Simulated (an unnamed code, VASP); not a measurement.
# Cross-check of Ni (Nickel) between VASP and the unnamed code, part 2 of 2

One calculation is typed for both programs; each brings its own data sets. How far apart do they land? The cell is taken from a series of runs on this material, whose earlier steps may have relaxed, scaled, displaced or heated it; both programs get it as it stands.

VASP 6.6.1 and the unnamed code.

So far: Starting point; the unnamed code: elastic constants, LDA.

### 3. VASP: elastic constants, LDA

Level of this step: LDA, spin-polarised from a ferromagnetic start (one magnetic atom a cell); plane waves and PAW (Ni) (VASP).

The same cell, functional (in two slightly different forms), mesh and smearing now go to VASP, with its own data sets.

Lines of VASP's logs that name or quote its potential files are left out.

File INCAR:

```
SYSTEM = Ni
PREC = Accurate
ENCUT = 600
EDIFF = 1E-08
NELM = 200
ISMEAR = 1
SIGMA = 0.25
LREAL = .FALSE.
ALGO = Normal
GGA = PW92
NBANDS = 12
ISPIN = 2
MAGMOM = 0.63
LASPH = .TRUE.
LMAXMIX = 4
LORBIT = 11
LWAVE = .FALSE.
LCHARG = .FALSE.
ISIF = 3
IBRION = 6
NFREE = 2
POTIM = 0.015
NSW = 1
GGA_COMPAT = .FALSE.
KPAR = 2
```

File POSCAR:

```
Ni
1.0
    0.0000000000      1.7043050630      1.7043050630
    1.7043050630      0.0000000000      1.7043050630
    1.7043050630      1.7043050630      0.0000000000
Ni
1
Direct
    0.0000000000      0.0000000000      0.0000000000
```

File KPOINTS:

```
Automatic mesh
0
Gamma
4 4 4
0 0 0
```

Potentials, in the order of the species: Ni (LDA family, release 64).

The run is started by

```
> mpirun -np 2 vasp_std
```

Numbers of over 12 decimals in the logs are rounded to 6 here.

The program printed:

```text
[banner, memory and clock lines left out]
running    2 mpi-ranks, on    1 nodes
 distrk:  each k-point on    1 cores,    2 groups
 distr:  one band on    1 cores,    1 groups

 POSCAR found type information on POSCAR Ni
 POSCAR found :  1 types and       1 ions
|                                                                             |
|               ----> ADVICE to this user running VASP <----                  |
|                                                                             |
|     You enforced a specific xc type in the INCAR file but a different       |
|     [... a line on the potential file left out ...]
|     I HOPE YOU KNOW WHAT YOU ARE DOING!                                     |
|                                                                             |

 LDA part: xc-table for (Slater(with rela. corr.)+PW92), standard interpolation
 POSCAR, INCAR and KPOINTS ok, starting setup
 FFT: planning ... GRIDC
 FFT: planning ... GRID_SOFT
 FFT: planning ... GRID
 WAVECAR not read
 entering main loop
       N       E                     dE             d eps       ncg     rms          rms(c)
DAV:   1     0.340783287699E+02    0.34078E+02   -0.50288E+03   392   0.126E+03
DAV:   2    -0.634214580616E+01   -0.40420E+02   -0.37739E+02   404   0.184E+02
DAV:   3    -0.773441713324E+01   -0.13923E+01   -0.13904E+01   448   0.385E+01
DAV:   4    -0.774570346732E+01   -0.11286E-01   -0.11285E-01   456   0.308E+00
DAV:   5    -0.774588317732E+01   -0.17971E-03   -0.17971E-03   464   0.371E-01    0.110E+01
DAV:   6    -0.693117043458E+01    0.81471E+00   -0.11359E+01   452   0.478E+01    0.577E+00
DAV:   7    -0.671605915762E+01    0.21511E+00   -0.24926E+00   440   0.191E+01    0.265E+00
DAV:   8    -0.667774539238E+01    0.38314E-01   -0.99333E-02   456   0.364E+00    0.105E+00
DAV:   9    -0.667455807846E+01    0.31873E-02   -0.46121E-03   548   0.635E-01    0.269E-01
DAV:  10    -0.667335152133E+01    0.12066E-02   -0.75781E-04   456   0.228E-01    0.870E-02
DAV:  11    -0.667334328748E+01    0.82338E-05   -0.37764E-05   472   0.654E-02    0.606E-02
DAV:  12    -0.667333563663E+01    0.76509E-05   -0.34008E-06   560   0.156E-02    0.309E-02
DAV:  13    -0.667333423347E+01    0.14032E-05   -0.88357E-06   444   0.321E-02    0.768E-03
DAV:  14    -0.667333362632E+01    0.60715E-06   -0.26456E-06   516   0.184E-02    0.134E-03
DAV:  15    -0.667333363170E+01   -0.53749E-08   -0.22431E-07   512   0.543E-03    0.770E-04
DAV:  16    -0.667333362318E+01    0.85183E-08   -0.25657E-08   268   0.189E-03
   1 F= -.66733336E+01 E0= -.66708242E+01  d E =-.752825E-02  mag=     0.6005
[... from here on, the cycles between the ionic steps are left out ...]
   2 F= -.66701623E+01 E0= -.66677827E+01  d E =-.713889E-02  mag=     0.6011
   8 F= -.66722095E+01 E0= -.66698589E+01  d E =-.705173E-02  mag=     0.6010
   9 F= -.66722095E+01 E0= -.66698589E+01  d E =-.705167E-02  mag=     0.6010
  10 F= -.66722095E+01 E0= -.66698592E+01  d E =-.705099E-02  mag=     0.6010
  11 F= -.66722095E+01 E0= -.66698590E+01  d E =-.705167E-02  mag=     0.6010
  12 F= -.66722095E+01 E0= -.66698592E+01  d E =-.705099E-02  mag=     0.6010
  13 F= -.66722095E+01 E0= -.66698590E+01  d E =-.705168E-02  mag=     0.6010
  14 F= -.66733352E+01 E0= -.66708261E+01  d E =-.752750E-02  mag=     0.6005
 Finite differences progress:
  Degree of freedom:   7/  7
  Displacement:        1/  2
  Total:              13/ 14
 bond charge predicted
       N       E                     dE             d eps       ncg     rms          rms(c)
DAV:   1    -0.667083453091E+01    0.25007E-02   -0.33100E+00   432   0.132E+01    0.433E-01
DAV:   2    -0.667380136707E+01   -0.29668E-02   -0.32102E-02   404   0.196E+00    0.233E-01
DAV:   3    -0.667360432280E+01    0.19704E-03   -0.47564E-04   476   0.182E-01    0.123E-01
DAV:   4    -0.667332821316E+01    0.27611E-03   -0.47975E-04   400   0.146E-01    0.180E-02
DAV:   5    -0.667333494887E+01   -0.67357E-05   -0.10063E-05   424   0.261E-02    0.281E-03
DAV:   6    -0.667333504271E+01   -0.93841E-07   -0.19703E-07   460   0.374E-03    0.129E-03
DAV:   7    -0.667333520756E+01   -0.16485E-06   -0.18046E-08   488   0.130E-03    0.332E-04
DAV:   8    -0.667333522483E+01   -0.17272E-07   -0.21745E-09   268   0.427E-04    0.669E-05
DAV:   9    -0.667333522894E+01   -0.41098E-08   -0.72894E-11   216   0.802E-05
  15 F= -.66733352E+01 E0= -.66708261E+01  d E =-.752749E-02  mag=     0.6005
 Finite differences progress:
  Degree of freedom:   7/  7
  Displacement:        2/  2
  Total:              14/ 14
```

Hardware: 2 MPI ranks of Intel Xeon Platinum 8488C (Sapphire Rapids), shared host.

OUTCAR, selected parts (step 3):

```text
ion  position               nearest neighbor table
   1  0.000  0.000  0.000-

  LATTYP: Found a face centered cubic cell.
 ALAT       =     3.4086101260

 Subroutine GETGRP returns: Found 48 space group operations
 (whereof 48 operations were pure point group operations)

The static configuration has the point symmetry O_h .

 Found      8 irreducible k-points:

   k-points           NKPTS =      8   k-points in BZ     NKDIM =      8   number of bands    NBANDS=     12

   dimension x,y,z NGX =    20 NGY =   20 NGZ =   20
   dimension x,y,z NGXF=    40 NGYF=   40 NGZF=   40

   ENCUT  =  600.0 eV  44.10 Ry    6.64 a.u.   4.81  4.81  4.81*2*pi/ulx,y,z

   NELECT =      10.0000    total number of electrons

 k-points in reciprocal lattice and weights: Automatic mesh
   0.00000000  0.00000000  0.00000000       0.016
   0.25000000  0.00000000  0.00000000       0.125
   0.50000000  0.00000000  0.00000000       0.062
   0.25000000  0.25000000  0.00000000       0.094
   0.50000000  0.25000000  0.00000000       0.375
  -0.25000000  0.25000000  0.00000000       0.188
   0.50000000  0.50000000  0.00000000       0.047
  -0.25000000  0.50000000  0.25000000       0.094

 average (electrostatic) potential at core
       1 -80.8707

 E-fermi :  10.5235

 spin component 1
 k-point     1 :       0.0000    0.0000    0.0000
  band No.  band energies     occupation
    ...
      2       7.7587      1.00000
      3       7.7587      1.00000
      4       7.7587      1.00000
      5       9.0793      1.00000
      6       9.0793      1.00000
      7      35.0177      0.00000
      8      39.5290      0.00000
      9      39.5290      0.00000
     10      39.5290      0.00000
     11      42.8311      0.00000
    ...

 k-point     2 :       0.2500    0.0000    0.0000
  band No.  band energies     occupation
    ...
      2       7.3883      1.00000
      3       8.0094      1.00000
      4       8.0094      1.00000
      5       9.1659      1.00000
      6       9.1659      1.00000
      7      25.8780      0.00000
      8      35.2518      0.00000
      9      37.4814      0.00000
     10      37.4814      0.00000
     11      43.1991      0.00000
    ...

 k-point     3 :       0.5000    0.0000    0.0000
  band No.  band energies     occupation
    ...
      2       7.7511      1.00000
      3       7.7511      1.00000
      4       9.8718      1.00071
      5       9.8718      1.00071
      6      10.0187      1.00751
      7      16.8250      0.00000
      8      33.5015      0.00000
      9      36.6764      0.00000
     10      36.6764      0.00000
     11      39.6406      0.00000
    ...

 k-point     4 :       0.2500    0.2500    0.0000
  band No.  band energies     occupation
    ...
      2       6.6896      1.00000
      3       8.3886      1.00000
      4       8.7310      1.00000
      5       8.7310      1.00000
      6       9.4844      1.00000
      7      30.9215      0.00000
      8      30.9215      0.00000
      9      31.6131      0.00000
     10      32.4796      0.00000
     11      38.0472      0.00000
    ...

 k-point     5 :       0.5000    0.2500    0.0000
  band No.  band energies     occupation
      1       5.8664      1.00000
      2       6.5703      1.00000
      3       7.8150      1.00000
      4       8.7489      1.00000
      5       9.9293      1.00197
      6      12.9458     -0.00000
      7      19.6073      0.00000
      8      26.0319      0.00000
      9      29.7556      0.00000
     10      33.6327      0.00000
    ...

 k-point     6 :      -0.2500    0.2500    0.0000
  band No.  band energies     occupation
      1       5.8095      1.00000
      2       7.0203      1.00000
      3       7.3477      1.00000
      4       8.5690      1.00000
      5       8.9708      1.00000
      6      11.6217     -0.00000
      7      22.8007      0.00000
      8      24.3203      0.00000
      9      34.8777      0.00000
     10      35.4210      0.00000
    ...

  Total       -0.0399601     -0.0399601     -0.0399601     -0.0000000      0.0000000      0.0000000
  in kB       -6.4664464     -6.4664464     -6.4664464     -0.0000000      0.0000000      0.0000000
  external PRESSURE =      -6.4664464 kB  Pullay stress =       0.0000000 kB

  energy-cutoff  :      600.00
  volume of cell :        9.90
      direct lattice vectors                 reciprocal lattice vectors
     0.000000000  1.704305063  1.704305063    -0.293374708  0.293374708  0.293374708
     1.704305063  0.000000000  1.704305063     0.293374708 -0.293374708  0.293374708
     1.704305063  1.704305063  0.000000000     0.293374708  0.293374708 -0.293374708

 POSITION                                       TOTAL-FORCE (eV/Angst)
 -----------------------------------------------------------------------------------
     -0.01500      0.00000      0.00000         0.000000      0.000000     -0.000000
 -----------------------------------------------------------------------------------
    total drift:                               -0.000024     -0.000000     -0.000000

  FREE ENERGIE OF THE ION-ELECTRON SYSTEM (eV)
  ---------------------------------------------------
  free  energy   TOTEN  =        -6.6733352289 eV

  energy  without entropy=       -6.6658077348  energy(sigma->0) =       -6.67082606

  SYMMETRIZED ELASTIC MODULI (kBar)
 Direction    XX          YY          ZZ          XY          YZ          ZX
 --------------------------------------------------------------------------------
 XX        3780.8169   2077.8715   2077.8715     -0.0000     -0.0000     -0.0000
 YY        2077.8715   3780.8169   2077.8715     -0.0000      0.0000      0.0000
 ZZ        2077.8715   2077.8715   3780.8169     -0.0000      0.0000      0.0000
 XY          -0.0000     -0.0000     -0.0000   1626.4462      0.0000      0.0000
 YZ          -0.0000      0.0000      0.0000      0.0000   1626.4462      0.0000
 ZX          -0.0000      0.0000      0.0000      0.0000      0.0000   1626.4462
 --------------------------------------------------------------------------------

 Eigenvectors and eigenvalues of the dynamical matrix
 ----------------------------------------------------

   1 f  =    0.000000 THz     0.000000 2PiTHz    0.000000 cm-1     0.000000 meV
             X         Y         Z           dx          dy          dz
      0.000000  0.000000  0.000000     0.707107   -0.707107    0.000000

   2 f  =    0.000000 THz     0.000000 2PiTHz    0.000000 cm-1     0.000000 meV
             X         Y         Z           dx          dy          dz
      0.000000  0.000000  0.000000    -0.707107   -0.707107    0.000000

   3 f  =    0.000000 THz     0.000000 2PiTHz    0.000000 cm-1     0.000000 meV
             X         Y         Z           dx          dy          dz
      0.000000  0.000000  0.000000     0.000000    0.000000    1.000000

 ELASTIC MODULI CONTR FROM IONIC RELAXATION (kBar)
 Direction    XX          YY          ZZ          XY          YZ          ZX
 --------------------------------------------------------------------------------
 XX           0.0000      0.0000      0.0000      0.0000      0.0000      0.0000
 YY           0.0000      0.0000      0.0000      0.0000      0.0000      0.0000
 ZZ           0.0000      0.0000      0.0000      0.0000      0.0000      0.0000
 XY           0.0000      0.0000      0.0000      0.0000      0.0000      0.0000
 YZ           0.0000      0.0000      0.0000      0.0000      0.0000      0.0000
 ZX           0.0000      0.0000      0.0000      0.0000      0.0000      0.0000
 --------------------------------------------------------------------------------

 TOTAL ELASTIC MODULI (kBar)
 Direction    XX          YY          ZZ          XY          YZ          ZX
 --------------------------------------------------------------------------------
 XX        3780.8169   2077.8715   2077.8715     -0.0000     -0.0000     -0.0000
 YY        2077.8715   3780.8169   2077.8715     -0.0000      0.0000      0.0000
 ZZ        2077.8715   2077.8715   3780.8169     -0.0000      0.0000      0.0000
 XY          -0.0000     -0.0000     -0.0000   1626.4462      0.0000      0.0000
 YZ          -0.0000      0.0000      0.0000      0.0000   1626.4462      0.0000
 ZX          -0.0000      0.0000      0.0000      0.0000      0.0000   1626.4462
 --------------------------------------------------------------------------------

 total charge
# of ion       s       p       d       tot
------------------------------------------
    1        0.532   0.596   8.369   9.498

 magnetization (x)
# of ion       s       p       d       tot
------------------------------------------
    1       -0.011  -0.022   0.634   0.602

[... 6 further parts left out ...]
```

The cell holds one magnetic atom, so no antiferromagnetic order fits into it.

Levels, forces or a CONTCAR printed for this step are those of its last displaced cell, not of the structure at rest.

### 4. Differences

Known differences besides the potentials themselves: VASP starts from the moments at which the unnamed code ended; the data sets hold 18 valence electrons in the unnamed code (on its default PAW (the set named soft_2) files) and 10 in VASP; the cutoff is 420 eV in the unnamed code and 600 eV in VASP; VASP's log shows a relativistic correction to its local exchange, the unnamed code's none; VASP takes each elastic constant from one size of strain, the unnamed code from those that its log lists. Total energies have different zeros and are not compared.

The two programs side by side:

```
 quantity  unnamed  VASP  difference
C11 (GPa)   383.3  378.1     +1.39 %
C22 (GPa)   383.3  378.1     +1.39 %
C33 (GPa)   383.3  378.1     +1.39 %
C12 (GPa)   210.5  207.8     +1.31 %
C13 (GPa)   210.5  207.8     +1.31 %
C23 (GPa)   210.5  207.8     +1.31 %
C44 (GPa)   158.5  162.6     -2.54 %
C55 (GPa)   158.5  162.6     -2.54 %
C66 (GPa)   158.5  162.6     -2.54 %
```

### 5. Outcome

| Property | Result |
| --- | --- |
| difference in C44 (elastic constants, LDA) | -2.5 % |

What this shows: The difference in C44 is -2.5 % (elastic constants, LDA), within the 5 % picked in this series as the mark of a large difference. The data sets hold unlike numbers of valence electrons (18 in the unnamed code and 10 in VASP), so part of the differences may come from the potentials. How closely two codes agree says nothing of how well the functional describes the real material.

[Lines on the potential files, build, host, timing and source positions are cut from VASP's logs without a mark.]

[Logs are printed without paths, hosts, clocks, repeated set-up lines and the standing remarks that a program may print on its own settings, such as how far it seeks lower states.]

[Hosts, paths, dates, database ids (printed as entryN), source tags and the programs' standing remarks are cut or masked in the printed files.]

[VASP runs that did not converge can be left out without a line of their own.]
